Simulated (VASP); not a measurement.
# KCSN (Ima2) in VASP: single point with PBEsol

Aim: the single point of KCSN with PBEsol.

Program: VASP 6.6.1. These are calculated values, not measurements. Logs are shortened: lines on timing, memory, paths and dates and some standing lists are left out, and cuts for length are marked.

### Step 1. The cell of the first run

The structure is orthorhombic, space group Ima2 (No. 46). Conventional cell: a = 7.910 Å, b = 6.759 Å, c = 6.751 Å, α = 90.00°, β = 90.00°, γ = 90.00°. K (site symmetry 2) has 4 N at 3.24 to 3.26 Å and 4 S at 3.24 to 3.25 Å and 8 C at 3.78 to 4.05 Å and 2 K at 3.96 Å within 4.3 Å. C (site symmetry m) has 1 N at 1.19 Å and 1 S at 1.64 Å within 1.7 Å. Within 2.2 Å of S (site symmetry m) lie 1 C at 1.64 Å. Within 1.6 Å of N (site symmetry m) lie 1 C at 1.19 Å.

### Step 2. Single point, PBEsol

Input file INCAR:

```
SYSTEM = KCSN
PREC = Accurate
ENCUT = 1330
EDIFF = 1E-6
ISMEAR = 0
SIGMA = 0.1
LREAL = Auto
LASPH = .TRUE.
NELM = 120
ALGO = Normal
ISIF = 2
LWAVE = .FALSE.
LCHARG = .FALSE.
GGA = PS
NBANDS = 62
ISYM = 0
GGA_COMPAT = .FALSE.
```

Input file KPOINTS:

```
Automatic mesh
0
Gamma
  2 2 1
  0.5 0.5 0
```

Input file POSCAR:

```
KCSN
1.0
    0.0000000000      0.0000000000     -6.7507740000
    0.0000000000     -6.7589580000      0.0000000000
   -7.9104720000      0.0000000000      0.0000000000
K C S N
4 4 4 4
Direct
    0.2497450000      0.5000000000      0.5000000000
    0.7497450000      0.0000000000      0.0000000000
    0.2497450000      0.5000000000      0.0000000000
    0.7497450000      0.0000000000      0.5000000000
    0.2267005000      0.9771695000      0.2500000000
    0.7267005000      0.4771695000      0.7500000000
    0.2267005000      0.0228305000      0.7500000000
    0.7267005000      0.5228305000      0.2500000000
    0.3983530000      0.1495770000      0.2500000000
    0.8983530000      0.6495770000      0.7500000000
    0.8983530000      0.3504230000      0.2500000000
    0.3983530000      0.8504230000      0.7500000000
    0.6010005000      0.3544115000      0.7500000000
    0.1010005000      0.8544115000      0.2500000000
    0.1010005000      0.1455885000      0.7500000000
    0.6010005000      0.6455885000      0.2500000000
```

Potentials or basis: VASP PAW PBE potentials, release 64 (K_sv, C_h, S, N_h).

Command:

```sh
cat potpaw_PBE.64/K_sv/POTCAR potpaw_PBE.64/C_h/POTCAR potpaw_PBE.64/S/POTCAR potpaw_PBE.64/N_h/POTCAR > POTCAR
mpirun -np 1 vasp_std > vasp.out
```

OUTCAR:

```text
SYSTEM = KCSN
   PREC = Accurate
   ENCUT = 1330
   EDIFF = 1E-6
   ISMEAR = 0
   LREAL = Auto
   LASPH = .TRUE.
   NELM = 120
   ISIF = 2
   GGA = PS
   ISYM = 0

 ion  position               nearest neighbor table
   1  0.250  0.500  0.500-   9 3.24  12 3.24  11 3.25  10 3.25
   2  0.750  0.000  0.000-  10 3.24  11 3.24   9 3.25  12 3.25
   3  0.250  0.500  0.000-   9 3.24  12 3.24  11 3.25  10 3.25
   4  0.750  0.000  0.500-  10 3.24  11 3.24   9 3.25  12 3.25
   5  0.227  0.977  0.250-  14 1.19   9 1.64
   6  0.727  0.477  0.750-  13 1.19  10 1.64
   7  0.227  0.023  0.750-  15 1.19  12 1.64
   8  0.727  0.523  0.250-  16 1.19  11 1.64
   9  0.398  0.150  0.250-   5 1.64   3 3.24   1 3.24   4 3.25   2 3.25
  10  0.898  0.650  0.750-   6 1.64   4 3.24   2 3.24   1 3.25   3 3.25
  11  0.898  0.350  0.250-   8 1.64   4 3.24   2 3.24   1 3.25   3 3.25
  12  0.398  0.850  0.750-   7 1.64   3 3.24   1 3.24   4 3.25   2 3.25
  13  0.601  0.354  0.750-   6 1.19
  14  0.101  0.854  0.250-   5 1.19
  15  0.101  0.146  0.750-   7 1.19
  16  0.601  0.646  0.250-   8 1.19

IMPORTANT INFORMATION: All symmetrisations will be switched off!
NOSYMM: (Re-)initialisation of all symmetry stuff for point group C_1.

----------------------------------------------------------------------------------------

                                     Primitive cell

  volume of cell :     360.9406

  direct lattice vectors                    reciprocal lattice vectors
     0.000000000  0.000000000 -6.750774000     0.000000000  0.000000000 -0.148131162
     0.000000000 -6.758958000  0.000000000     0.000000000 -0.147951800  0.000000000
    -7.910472000  0.000000000  0.000000000    -0.126414707  0.000000000  0.000000000

  length of vectors
     6.750774000  6.758958000  7.910472000     0.148131162  0.147951800  0.126414707

  position of ions in fractional coordinates (direct lattice)
     0.249745000  0.500000000  0.500000000
     0.749745000  0.000000000  0.000000000
     0.249745000  0.500000000  0.000000000
     0.749745000  0.000000000  0.500000000
     0.226700500  0.977169500  0.250000000
     0.726700500  0.477169500  0.750000000
     0.226700500  0.022830500  0.750000000
     0.726700500  0.522830500  0.250000000
     0.398353000  0.149577000  0.250000000
     0.898353000  0.649577000  0.750000000
     0.898353000  0.350423000  0.250000000
     0.398353000  0.850423000  0.750000000
     0.601000500  0.354411500  0.750000000
     0.101000500  0.854411500  0.250000000
     0.101000500  0.145588500  0.750000000
     0.601000500  0.645588500  0.250000000

  ion indices of the primitive-cell ions
   primitive index   ion index
                 1           1
                 2           2
                 3           3
                 4           4
                 5           5
                 6           6
                 7           7
                 8           8
                 9           9
                10          10
                11          11
                12          12
                13          13
                14          14
                15          15
                16          16

----------------------------------------------------------------------------------------

 KPOINTS: Automatic mesh

Automatic generation of k-mesh.
 Grid dimensions read from file:
 generate k-points for:    2    2    1

 Generating k-lattice:

  Cartesian coordinates                     Fractional coordinates (reciprocal lattice)
     0.000000000  0.000000000 -0.074065581     0.500000000  0.000000000  0.000000000
     0.000000000 -0.073975900  0.000000000     0.000000000  0.500000000  0.000000000
    -0.126414707  0.000000000  0.000000000     0.000000000  0.000000000  1.000000000

  Length of vectors
     0.074065581  0.073975900  0.126414707

  Shift w.r.t. Gamma in fractional coordinates (k-lattice)
     0.500000000  0.500000000  0.000000000

 Subroutine IBZKPT returns following result:
 ===========================================

 Found      2 irreducible k-points:

 Following reciprocal coordinates:
            Coordinates               Weight
  0.250000  0.250000  0.000000      2.000000
  0.250000 -0.250000  0.000000      2.000000
   k-points           NKPTS =      2   k-points in BZ     NKDIM =      2   number of bands    NBANDS=     62
   number of dos      NEDOS =    301   number of ions     NIONS =     16
   total plane-waves  NPLWV = 614400
   dimension x,y,z NGX =    80 NGY =   80 NGZ =   96
   dimension x,y,z NGXF=   160 NGYF=  160 NGZF=  192
   ions per type =               4   4   4   4
   NGX,Y,Z   is equivalent  to a cutoff of  19.70, 19.68, 20.18 a.u.
   NGXF,Y,Z  is equivalent  to a cutoff of  39.40, 39.35, 40.35 a.u.
 SYSTEM =  KCSN
   PREC   = accura    normal or accurate (medium, high low for compatibility)
   ISTART =      0    job   : 0-new  1-cont  2-samecut
   ICHARG =      2    charge: 1-file 2-atom 10-const
   ISPIN  =      1    spin polarized calculation?
   LNONCOLLINEAR =      F non collinear calculations
   LSORBIT =      F    spin-orbit coupling
   LASPH  =      T    aspherical Exc in radial PAW
   ENCUT  = 1330.0 eV  97.75 Ry    9.89 a.u.  20.07 20.10 23.52*2*pi/ulx,y,z
   NELM   =    120;   NELMIN=  2; NELMDL= -5     # of ELM steps
   EDIFF  = 0.1E-05   stopping-criterion for ELM
   LREAL  =      T    real-space projection
   EDIFFG = 0.1E-04   stopping-criterion for IOM
   NSW    =      0    number of steps for IOM
   IBRION =     -1    ionic relax: 0-MD 1-quasi-New 2-CG
   NFREE  =      0    steps in history (QN), initial steepest desc. (CG)
   ISIF   =      2    stress and relaxation
   ISYM   =      0    0-nonsym 1-usesym 2-fastsym
   POTIM  = 0.5000    time-step for ionic-motion
   TEBEG  =    0.0;   TEEND  =   0.0 temperature during run
   PSTRESS=    0.0 pullay stress
   NELECT =      96.0000    total number of electrons
   NUPDOWN=      -1.0000    fix difference up-down
   EMIN   =  10.00;   EMAX   =-10.00  energy-range for DOS
   EFERMI =   0.00;   METHOD = LEGACY
   ISMEAR =     0;   SIGMA  =   0.10  broadening in eV -4-tet -1-fermi 0-gaus
   EFERMI_NEDOS =   21; number of points for ismear=-14 and -15
   IALGO  =     38    algorithm
   IMIX   =      4    mixing-type and parameters
     AMIX     =   0.40;   BMIX     =  1.00
     AMIX_MAG =   1.60;   BMIX_MAG =  1.00
  volume/ion in A,a.u.               =      22.56       152.23
  Fermi-wavevector in a.u.,A,eV,Ry     =   1.052818  1.989538 15.081050  1.108426
  Thomas-Fermi vector in A             =   2.187916
   LORBIT       =      0    0 simple, 1 ext, 2 COOP (PROOUT), +10 PAW based schemes
   GGA     = PS    functional components
   LHFCALC =     F    Hartree Fock is set to
   AEXX    =    0.0000 exact exchange contribution
   IVDW    =     0    specifies the selected vdW correction
   LEPSILON=     F    determine dielectric tensor
   LRPA    =     F    only Hartree local field effects (RPA)
 non-spin polarized calculation
 Gauss-broadening in eV      SIGMA  =   0.10
  energy-cutoff  :     1330.00
  volume of cell :      360.94
 maximum number of plane-waves:     39739
 NGX is ok and might be reduce to    80
   NGX = 41   NGY = 41   NGZ = 47

 number of electron      96.0000001 magnetization

 Free energy of the ion-electron system (eV)
  ---------------------------------------------------
  ext. energy  EPLUGINS =         0.00000000
  ---------------------------------------------------
  free energy    TOTEN  =      -101.30488946 eV

  energy without entropy =     -101.30488946  energy(sigma->0) =     -101.30488946

 E-fermi :  -0.0243     XC(G=0):  -7.9754

 val. band max:       -0.5522231344   @ k =   0.2500   0.2500   0.0000
 cond. band min:       4.1780596279   @ k =   0.2500  -0.2500   0.0000
 fundamental gap:      4.7302827623
 Fermi energy:        -0.0243323104

 k-point     1 :       0.2500    0.2500    0.0000
  band No.  band energies     occupation
      1     -28.8012      2.00000
      2     -28.7998      2.00000
      3     -28.7877      2.00000
      4     -28.7865      2.00000
      5     -17.0276      2.00000
      6     -17.0036      2.00000
      7     -16.9850      2.00000
      8     -16.9586      2.00000
      9     -13.5437      2.00000
     10     -13.4812      2.00000
     11     -13.3773      2.00000
     12     -13.3425      2.00000
     13     -12.4579      2.00000
     14     -12.4356      2.00000
     15     -12.3667      2.00000
     16     -12.3492      2.00000
     17     -12.3477      2.00000
     18     -12.3436      2.00000
     19     -12.3261      2.00000
     20     -12.3253      2.00000
     21     -12.3135      2.00000
     22     -12.2850      2.00000
     23     -12.2802      2.00000
     24     -12.2801      2.00000
     25      -6.1522      2.00000
     26      -6.0809      2.00000
     27      -6.0427      2.00000
     28      -5.9657      2.00000
     29      -4.2704      2.00000
     30      -4.2398      2.00000
     31      -4.1614      2.00000
     32      -4.0944      2.00000
     33      -3.8830      2.00000
     34      -3.8488      2.00000
     35      -3.5814      2.00000
     36      -3.5370      2.00000
     37      -3.5129      2.00000
     38      -3.4763      2.00000
     39      -3.2040      2.00000
     40      -3.1913      2.00000
     41      -1.4066      2.00000
     42      -1.1690      2.00000
     43      -1.0367      2.00000
     44      -0.9512      2.00000
     45      -0.7798      2.00000
     46      -0.6493      2.00000
     47      -0.5595      2.00000
     48      -0.5522      2.00000
     49       4.1781      0.00000
     50       4.3456      0.00000
     51       4.4860      0.00000
     52       4.5633      0.00000
     53       4.5931      0.00000
     54       4.6416      0.00000
     55       4.8583      0.00000
     56       4.9086      0.00000
     57       5.1736      0.00000
     58       5.2023      0.00000
     59       5.7136      0.00000
     60       5.8724      0.00000

 k-point     2 :       0.2500   -0.2500    0.0000
  band No.  band energies     occupation
      1     -28.8012      2.00000
      2     -28.7998      2.00000
      3     -28.7877      2.00000
      4     -28.7865      2.00000
      5     -17.0276      2.00000
      6     -17.0036      2.00000
      7     -16.9850      2.00000
      8     -16.9586      2.00000
      9     -13.5437      2.00000
     10     -13.4812      2.00000
     11     -13.3773      2.00000
     12     -13.3425      2.00000
     13     -12.4579      2.00000
     14     -12.4356      2.00000
     15     -12.3667      2.00000
     16     -12.3492      2.00000
     17     -12.3477      2.00000
     18     -12.3436      2.00000
     19     -12.3261      2.00000
     20     -12.3253      2.00000
     21     -12.3135      2.00000
     22     -12.2850      2.00000
     23     -12.2802      2.00000
     24     -12.2801      2.00000
     25      -6.1522      2.00000
     26      -6.0809      2.00000
     27      -6.0427      2.00000
     28      -5.9657      2.00000
     29      -4.2704      2.00000
     30      -4.2398      2.00000
     31      -4.1614      2.00000
     32      -4.0944      2.00000
     33      -3.8830      2.00000
     34      -3.8488      2.00000
     35      -3.5814      2.00000
     36      -3.5370      2.00000
     37      -3.5129      2.00000
     38      -3.4763      2.00000
     39      -3.2040      2.00000
     40      -3.1913      2.00000
     41      -1.4066      2.00000
     42      -1.1690      2.00000
     43      -1.0367      2.00000
     44      -0.9512      2.00000
     45      -0.7798      2.00000
     46      -0.6493      2.00000
     47      -0.5595      2.00000
     48      -0.5522      2.00000
     49       4.1781      0.00000
     50       4.3456      0.00000
     51       4.4860      0.00000
     52       4.5633      0.00000
     53       4.5931      0.00000
     54       4.6416      0.00000
     55       4.8583      0.00000
     56       4.9086      0.00000
     57       5.1736      0.00000
     58       5.2023      0.00000
     59       5.7136      0.00000
     60       5.8724      0.00000
 [bands above 60 left out]

------------------------ aborting loop because EDIFF is reached ----------------------------------------

  FORCE on cell =-STRESS in cart. coord.  units (eV):
  Direction    XX          YY          ZZ          XY          YZ          ZX
  --------------------------------------------------------------------------------------
  -------------------------------------------------------------------------------------
  Total       -0.9921912     -2.5295430     -2.6856132      0.0000025      0.0000074     -0.0000003
  in kB       -4.4042325    -11.2283758    -11.9211549      0.0000109      0.0000327     -0.0000013
  external PRESSURE =      -9.1845878 kB  Pullay stress =       0.0000000 kB

 VOLUME and BASIS-vectors are now :
 -----------------------------------------------------------------------------
  energy-cutoff  :     1330.00
  volume of cell :      360.94
      direct lattice vectors                 reciprocal lattice vectors
     0.000000000  0.000000000 -6.750774000     0.000000000  0.000000000 -0.148131162
     0.000000000 -6.758958000  0.000000000     0.000000000 -0.147951800  0.000000000
    -7.910472000  0.000000000  0.000000000    -0.126414707  0.000000000  0.000000000

 POSITION                                       TOTAL-FORCE (eV/Angst)
 -----------------------------------------------------------------------------------
     -3.95524     -3.37948     -1.68597         0.000008      0.000024     -0.049295
      0.00000      0.00000     -5.06136        -0.000009      0.000003     -0.049282
      0.00000     -3.37948     -1.68597         0.000009     -0.000002     -0.049293
     -3.95524      0.00000     -5.06136        -0.000003     -0.000003     -0.049290
     -1.97762     -6.60465     -1.53040        -0.000003     -0.021642      0.043962
     -5.93285     -3.22517     -4.90579        -0.000001     -0.021637      0.043970
     -5.93285     -0.15431     -1.53040         0.000000      0.021630      0.043974
     -1.97762     -3.53379     -4.90579         0.000001      0.021631      0.043971
     -1.97762     -1.01098     -2.68919        -0.000001      0.135362      0.123575
     -5.93285     -4.39046     -6.06458         0.000000      0.135360      0.123562
     -1.97762     -2.36849     -6.06458        -0.000001     -0.135363      0.123566
     -5.93285     -5.74797     -2.68919        -0.000001     -0.135358      0.123567
     -5.93285     -2.39545     -4.05722        -0.000002     -0.131912     -0.118241
     -1.97762     -5.77493     -0.68183         0.000001     -0.131925     -0.118253
     -5.93285     -0.98403     -0.68183         0.000001      0.131908     -0.118238
     -1.97762     -4.36351     -4.05722        -0.000000      0.131925     -0.118254
 -----------------------------------------------------------------------------------
    total drift:                                0.000015      0.000020      0.312707

  FREE ENERGIE OF THE ION-ELECTRON SYSTEM (eV)
  ---------------------------------------------------
  free  energy   TOTEN  =      -101.3048894601 eV

  energy  without entropy=     -101.3048894601  energy(sigma->0) =     -101.30488946
```

Run time: 7.8 min. Hardware: 1 thread of Intel Xeon Platinum 8259CL at 2.50GHz (Skylake/Cascade Lake), shared host; peak memory 1.2 GiB.

What came out:

| Item | Value |
| --- | --- |
| Free energy | -101.3049 eV |
| Pressure | -0.9 GPa |
| Largest force | 0.183 eV/Å |
| Band gap on the k mesh | 4.73 eV |

Forces on the atoms (eV/Å):
```
K    0.000  0.000 -0.049
K    0.000  0.000 -0.049
K    0.000  0.000 -0.049
K    0.000  0.000 -0.049
C    0.000 -0.022  0.044
C    0.000 -0.022  0.044
C    0.000  0.022  0.044
C    0.000  0.022  0.044
S    0.000  0.135  0.124
S    0.000  0.135  0.124
S    0.000 -0.135  0.124
S    0.000 -0.135  0.124
N    0.000 -0.132 -0.118
N    0.000 -0.132 -0.118
N    0.000  0.132 -0.118
N    0.000  0.132 -0.118
```

Levels at points of the mesh, in eV from the valence-band top:
```csv
k point,band 44,band 45,band 46,band 47,band 48,band 49,band 50,band 51,band 52,band 53
"(0.25, 0.25, 0.00)",-0.40,-0.23,-0.10,-0.01,0.00,4.73,4.90,5.04,5.12,5.15
```

Caveat: the k points lie up to 0.79 Å⁻¹ apart; the PAW data sets were made with another functional, which shifts forces and pressure a little; a shifted mesh leaves out Γ, where band edges can lie. A k mesh can miss the band edges.
